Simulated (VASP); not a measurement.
# Cu2O (Cuprite) with PBEsol: from relaxation to properties, part 5 of 7

Aim: relax Cu2O (Cuprite) with PBEsol, compute its properties on that cell and hold them against experiment. The start is a cell from a database of measured crystal structures.

VASP 6.6.1, plane waves and PAW; the level of theory is named at each step.

So far, least gap on mesh and path (eV): step 5 (band structure (PBEsol)) 0.549. The relaxed cell has a = 4.232 Å (conventional setting).

The database entry behind the starting cell differs from later determinations by our own check (0.1 to 0.3 % short, probably kX units), so it need not match the best structure at ambient conditions.

## 8. Independent-particle dielectric function (PBEsol)

Level of this step: PBEsol; plane waves and PAW (Cu, O) (VASP).

LOPTICS sums transitions from filled to empty bands. The mesh is finer than in the run before. NBANDS is raised for it.

Contents of INCAR:

```
SYSTEM = Cu2O
PREC = Accurate
ENCUT = 520
EDIFF = 1E-06
NELM = 100
ISMEAR = 0
SIGMA = 0.05
LREAL = .FALSE.
ALGO = Normal
GGA = PS
NBANDS = 76
LASPH = .TRUE.
LORBIT = 11
LWAVE = .FALSE.
LCHARG = .FALSE.
KPAR = 4
LOPTICS = .TRUE.
NEDOS = 1500
CSHIFT = 0.1
```

Contents of POSCAR:

```
Cu2O
1.0
    4.2323836902      0.0000000000      0.0000000000
    0.0000000000      4.2323836902      0.0000000000
    0.0000000000      0.0000000000      4.2323836902
Cu O
4 2
Direct
    0.2500000000      0.2500000000      0.2500000000
    0.2500000000      0.7500000000      0.7500000000
    0.7500000000      0.7500000000      0.2500000000
    0.7500000000      0.2500000000      0.7500000000
    0.0000000000      0.0000000000      0.0000000000
    0.5000000000      0.5000000000      0.5000000000
```

Contents of KPOINTS:

```
Automatic mesh
0
Gamma
9 9 9
0 0 0
```

Potentials, in the order of the species: Cu and O (PBE family, release 64).

Command:

```sh
$ mpirun -np 4 vasp_std
```

What it wrote:

```text
[... set-up lines as in an earlier step ...]
 entering main loop
       N       E                     dE             d eps       ncg     rms          rms(c)
DAV:   1     0.560037183112E+03    0.56004E+03   -0.18314E+04  6740   0.116E+03
DAV:   2     0.798447145529E+02   -0.48019E+03   -0.40912E+03  5320   0.285E+02
DAV:   3    -0.304202949415E+02   -0.11027E+03   -0.97796E+02  5608   0.119E+02
DAV:   4    -0.362215280982E+02   -0.58012E+01   -0.57252E+01  6188   0.339E+01
DAV:   5    -0.363005260465E+02   -0.78998E-01   -0.78961E-01  6304   0.435E+00    0.194E+01
DAV:   6    -0.341486931145E+02    0.21518E+01   -0.16912E+01  7688   0.712E+01    0.137E+01
DAV:   7    -0.300209454255E+02    0.41277E+01   -0.59396E+00  7352   0.453E+01    0.239E+00
DAV:   8    -0.299936604778E+02    0.27285E-01   -0.32135E-01  7388   0.283E+00    0.151E+00
DAV:   9    -0.299675429322E+02    0.26118E-01   -0.22751E-02  8096   0.173E+00    0.147E-01
DAV:  10    -0.299674666284E+02    0.76304E-04   -0.41701E-03  6952   0.637E-01    0.939E-02
DAV:  11    -0.299674059774E+02    0.60651E-04   -0.51844E-04  6196   0.254E-01    0.295E-02
DAV:  12    -0.299674038361E+02    0.21413E-05   -0.70958E-05  6360   0.805E-02    0.698E-03
DAV:  13    -0.299674042908E+02   -0.45478E-06   -0.67763E-06  6276   0.160E-02
   1 F= -.29967404E+02 E0= -.29967404E+02  d E =-.108450E-12
 optical routines
 imaginary and real dielectric function
 recalculating local potential from charge density
 direction            1
 direction            2
 direction            3
```

Elapsed: 53 s, on 4 MPI ranks of AMD EPYC 7R43, shared host; peak memory 1.5 GiB.

From OUTCAR (step 8):

```text
   k-points           NKPTS =     35   k-points in BZ     NKDIM =     35   number of bands    NBANDS=     76

   NELECT =      56.0000    total number of electrons

 E-fermi :   5.0543

 k-point     1 :       0.0000    0.0000    0.0000
  band No.  band energies     occupation
    ...
     24       3.2142      2.00000
     25       3.2142      2.00000
     26       4.8263      2.00000
     27       4.8263      2.00000
     28       4.8263      2.00000
     29       5.3760      0.00000
     30       5.9426      0.00000
     31       5.9426      0.00000
     32      12.8492      0.00000
     33      12.8492      0.00000
    ...

  Total        0.1122970      0.1122970      0.1122970     -0.0000000     -0.0000000     -0.0000000
  in kB        2.3731423      2.3731423      2.3731423     -0.0000000     -0.0000000     -0.0000000
  external PRESSURE =       2.3731423 kB  Pullay stress =       0.0000000 kB

 POSITION                                       TOTAL-FORCE (eV/Angst)
 -----------------------------------------------------------------------------------
      1.05810      1.05810      1.05810        -0.000000     -0.000000     -0.000000
      1.05810      3.17429      3.17429        -0.000000     -0.000000     -0.000000
      3.17429      3.17429      1.05810        -0.000000      0.000000      0.000000
      3.17429      1.05810      3.17429        -0.000000      0.000000      0.000000
      0.00000      0.00000      0.00000         0.000000      0.000000      0.000000
      2.11619      2.11619      2.11619         0.000000      0.000000      0.000000
 -----------------------------------------------------------------------------------
    total drift:                               -0.000000      0.000000      0.000000

  FREE ENERGIE OF THE ION-ELECTRON SYSTEM (eV)
  ---------------------------------------------------
  free  energy   TOTEN  =       -29.9674042908 eV

  energy  without entropy=      -29.9674042908  energy(sigma->0) =      -29.96740429

 plasma frequency squared (from intraband transitions) (eV^2)
  --------------------------------------------------------------------------------------
       0.000       0.000       0.000
       0.000       0.000       0.000
       0.000       0.000       0.000

[... 8 parts as in an earlier step ...]

[... 8 further parts left out ...]
```

With so small a gap the low-energy part of the spectrum hangs on the few k-points near the gap and is not converged. These are independent-particle spectra without excitons or local fields, and fine structure depends on the mesh and on CSHIFT.

This step gave:

```
SCF cycles           : 13
bands                : 76
irreducible k-points : 35
Fermi energy         : 5.054 eV
pressure             : 0.2373 GPa
```

The imaginary dielectric function, xx has structure finer than the step of the table below, so its rows give means over 1 eV, whole bins alone (the curve runs from 0 to 25.0 eV). Peaks (eV: height): 1.4: 4.02, 3.2: 13.7, 4.1: 12.3.

Table of imaginary dielectric function, xx by photon energy; means over each step:

```tsv
photon energy (eV)	imaginary dielectric function, xx
1	1.65
2	4.15
3	11.3
4	10.4
5	4.89
6	3.56
7	2.78
8	3.33
9	2.31
10	2.05
11	1.99
12	1.66
13	1.40
14	1.21
15	1.19
16	1.07
17	1.03
18	1.08
19	0.957
20	0.755
21	0.675
22	0.573
23	0.566
24	0.540
```

The real dielectric function, xx by photon energy:

photon energy (eV), real dielectric function, xx and a bar from the least value:
```
        0        9.9 #########################
        1       12.0 ##############################
        2       11.9 ##############################
        3        8.6 ######################
        4        1.0 ######
        5       -1.5 
        6       -0.6 ##
        7        0.8 #####
        8        0.5 ####
        9        0.2 ####
       10        0.2 ####
       11        0.3 ####
       12        0.3 ####
       13        0.3 ####
       14        0.3 ####
       15        0.5 ####
       16        0.5 ####
       17        0.6 #####
       18        0.5 ####
       19        0.3 ####
       20        0.4 ####
       21        0.4 ####
       22        0.5 ####
       23        0.6 #####
       24        0.6 #####
```

The mean of ε2 over directions passes 5 % of its top at 0.93 eV, against a least direct gap of 0.55 eV on this mesh, so the first direct transitions are weak, forbidden or few.

## 9. Core-level energies (PBEsol)

Core levels shift with the potential at each site, so they tell like atoms on unlike sites apart.

Changes to INCAR since step 8:

```diff
@@ -10,3 +10,3 @@
 GGA = PS
-NBANDS = 76
+NBANDS = 34
 LASPH = .TRUE.
@@ -16,4 +16,2 @@
 KPAR = 4
-LOPTICS = .TRUE.
-NEDOS = 1500
-CSHIFT = 0.1
+ICORELEVEL = 1
```

POSCAR is that of step 8.

Contents of KPOINTS:

```
Automatic mesh
0
Gamma
6 6 6
0 0 0
```

Command:

```sh
$ mpirun -np 4 vasp_std
```

What it wrote:

```text
[... set-up lines as in an earlier step ...]
 entering main loop
       N       E                     dE             d eps       ncg     rms          rms(c)
[... 15 cycles as in an earlier step ...]
   1 F= -.29965864E+02 E0= -.29965864E+02  d E =-.178043E-11
```

The job ended after 18 s (4 MPI ranks; peak memory 0.66 GiB; 66 s of CPU time).

OUTCAR, selected parts (step 9):

```text
   NELECT =      56.0000    total number of electrons

 the core state eigenenergies are
   1-  1s  -8843.3883  2s  -1055.6652  2p   -910.1277  3s   -107.3962  3p    -64.7739

   2-  1s  -8843.3883  2s  -1055.6652  2p   -910.1277  3s   -107.3962  3p    -64.7739

   3-  1s  -8843.3883  2s  -1055.6652  2p   -910.1277  3s   -107.3962  3p    -64.7739

   4-  1s  -8843.3883  2s  -1055.6652  2p   -910.1277  3s   -107.3962  3p    -64.7739

   5-  1s   -502.8875
   6-  1s   -502.8875

 E-fermi :   5.0477

[... 20 parts as in an earlier step ...]

[... 1 further part left out ...]
```

These are scalar-relativistic Kohn-Sham levels of the ground state, with no core hole, so they are not binding energies.

This step gave:

* SCF cycles: 15
* bands: 34
* irreducible k-points: 20
* Fermi energy: 5.048 eV
* pressure: -0.06725 GPa

Kohn-Sham core levels. Core levels, by row:

```tsv
atom	shell	level below the valence-band top (eV)
Cu1	1s	8848
Cu1	2s	1060
Cu1	2p	915
Cu1	3s	112.2
Cu1	3p	69.6
Cu2	1s	8848
Cu2	2s	1060
Cu2	2p	915
Cu2	3s	112.2
Cu2	3p	69.6
Cu3	1s	8848
Cu3	2s	1060
Cu3	2p	915
Cu3	3s	112.2
Cu3	3p	69.6
Cu4	1s	8848
Cu4	2s	1060
Cu4	2p	915
Cu4	3s	112.2
Cu4	3p	69.6
O5	1s	507.7
O6	1s	507.7
```

Atoms of one element give levels within 0.1 eV of each other.

## 10. A semilocal run for the hybrid's start

A hybrid converges badly from random orbitals, so a cheap semilocal run writes a WAVECAR on the same mesh first.

Contents of INCAR:

```
SYSTEM = Cu2O
PREC = Accurate
ENCUT = 520
EDIFF = 1E-05
NELM = 100
ISMEAR = 0
SIGMA = 0.05
LREAL = .FALSE.
ALGO = Normal
GGA = PS
NBANDS = 34
LASPH = .TRUE.
LORBIT = 11
LWAVE = .TRUE.
LCHARG = .FALSE.
KPAR = 2
NCORE = 2
```

POSCAR is that of step 9.

Contents of KPOINTS:

```
Automatic mesh
0
Gamma
3 3 3
0 0 0
```

Command:

```sh
$ mpirun -np 4 vasp_std
```

What it wrote:

```text
[banner, memory and clock lines left out]
running    4 mpi-ranks, on    1 nodes
 distrk:  each k-point on    2 cores,    2 groups
 distr:  one band on    2 cores,    1 groups

 POSCAR found type information on POSCAR CuO
 POSCAR found :  2 types and       6 ions
 [... a notice as in an earlier step ...]

 LDA part: xc-table for (Slater+PW92), standard interpolation
 POSCAR, INCAR and KPOINTS ok, starting setup
 FFT: planning ... GRIDC
 FFT: planning ... GRID_SOFT
 FFT: planning ... GRID
 WAVECAR not read
 entering main loop
       N       E                     dE             d eps       ncg     rms          rms(c)
DAV:   1     0.524871163378E+03    0.52487E+03   -0.25138E+04   272   0.257E+03
DAV:   2     0.548741948960E+02   -0.47000E+03   -0.45622E+03   272   0.469E+02
DAV:   3    -0.306567458001E+02   -0.85531E+02   -0.83007E+02   378   0.220E+02
DAV:   4    -0.362000270212E+02   -0.55433E+01   -0.54638E+01   410   0.646E+01
DAV:   5    -0.362661363552E+02   -0.66109E-01   -0.65990E-01   390   0.839E+00    0.196E+01
DAV:   6    -0.340002712374E+02    0.22659E+01   -0.74704E+01   348   0.161E+02    0.137E+01
DAV:   7    -0.298644022169E+02    0.41359E+01   -0.17088E+01   346   0.101E+02    0.325E+00
DAV:   8    -0.299662333139E+02   -0.10183E+00   -0.21468E+00   374   0.989E+00    0.156E+00
DAV:   9    -0.299402262745E+02    0.26007E-01   -0.12651E-01   382   0.483E+00    0.873E-01
DAV:  10    -0.299283662389E+02    0.11860E-01   -0.68967E-02   380   0.489E+00    0.285E-01
DAV:  11    -0.299269944953E+02    0.13717E-02   -0.78013E-03   388   0.114E+00    0.702E-02
DAV:  12    -0.299269317011E+02    0.62794E-04   -0.86449E-04   342   0.298E-01    0.373E-02
DAV:  13    -0.299269254570E+02    0.62441E-05   -0.27498E-04   362   0.231E-01    0.162E-02
DAV:  14    -0.299269208675E+02    0.45895E-05   -0.24974E-05   190   0.118E-01
   1 F= -.29926921E+02 E0= -.29926921E+02  d E =-.181364E-10
 writing wavefunctions
```

It took 5.8 s on 4 MPI ranks; peak memory 0.5 GiB; 20 s of CPU time.

OUTCAR, selected parts (step 10):

```text
   k-points           NKPTS =      4   k-points in BZ     NKDIM =      4   number of bands    NBANDS=     34

   NELECT =      56.0000    total number of electrons

 E-fermi :   5.0603

 k-point     1 :       0.0000    0.0000    0.0000
  band No.  band energies     occupation
    ...
     24       3.2228      2.00000
     25       3.2228      2.00000
     26       4.8426      2.00000
     27       4.8426      2.00000
     28       4.8426      2.00000
     29       5.3925      0.00000
     30       5.9416      0.00000
     31       5.9416      0.00000
     32      12.8590      0.00000
     33      12.8590      0.00000
    ...

  Total        0.1869917      0.1869917      0.1869917     -0.0000000      0.0000000      0.0000000
  in kB        3.9516435      3.9516435      3.9516435     -0.0000000      0.0000000      0.0000000
  external PRESSURE =       3.9516435 kB  Pullay stress =       0.0000000 kB

 POSITION                                       TOTAL-FORCE (eV/Angst)
 -----------------------------------------------------------------------------------
      1.05810      1.05810      1.05810         0.000000      0.000000     -0.000000
      1.05810      3.17429      3.17429        -0.000000     -0.000000      0.000000
      3.17429      3.17429      1.05810        -0.000000      0.000000     -0.000000
      3.17429      1.05810      3.17429         0.000000      0.000000     -0.000000
      0.00000      0.00000      0.00000         0.000000     -0.000000     -0.000000
      2.11619      2.11619      2.11619         0.000000     -0.000000     -0.000000
 -----------------------------------------------------------------------------------
    total drift:                               -0.000000      0.000000      0.000000

  FREE ENERGIE OF THE ION-ELECTRON SYSTEM (eV)
  ---------------------------------------------------
  free  energy   TOTEN  =       -29.9269208675 eV

  energy  without entropy=      -29.9269208675  energy(sigma->0) =      -29.92692087

[... 7 parts as in an earlier step ...]

[... 7 further parts left out ...]
```

A gap read on the k-mesh alone can miss the band edges.

This step gave:

| Property | Result |
| --- | --- |
| SCF cycles | 14 |
| irreducible k-points | 4 |
| free energy (TOTEN) | -29.93 eV |
| Fermi energy | 5.060 eV |
| pressure | 0.3952 GPa |
| gap on the k-mesh | 0.5499 eV |
| least direct gap on the k-mesh | 0.5499 eV |

(Continued in part 6 of 7.)

[Lines on the potential files, build, host, timing and source positions are cut from VASP's logs without a mark.]

[Logs are printed without paths, hosts, clocks, repeated set-up lines and the standing remarks that a program may print on its own settings, such as how far it seeks lower states.]

[Hosts, paths, dates, database ids (printed as entryN), source tags and the programs' standing remarks are cut or masked in the printed files.]

[A measured line is paired with the nearest computed mode of its activity, which favours agreement.]

[In band tables of VASP the shares of atoms and orbitals are scaled to a sum of 1 inside the atoms' spheres.]
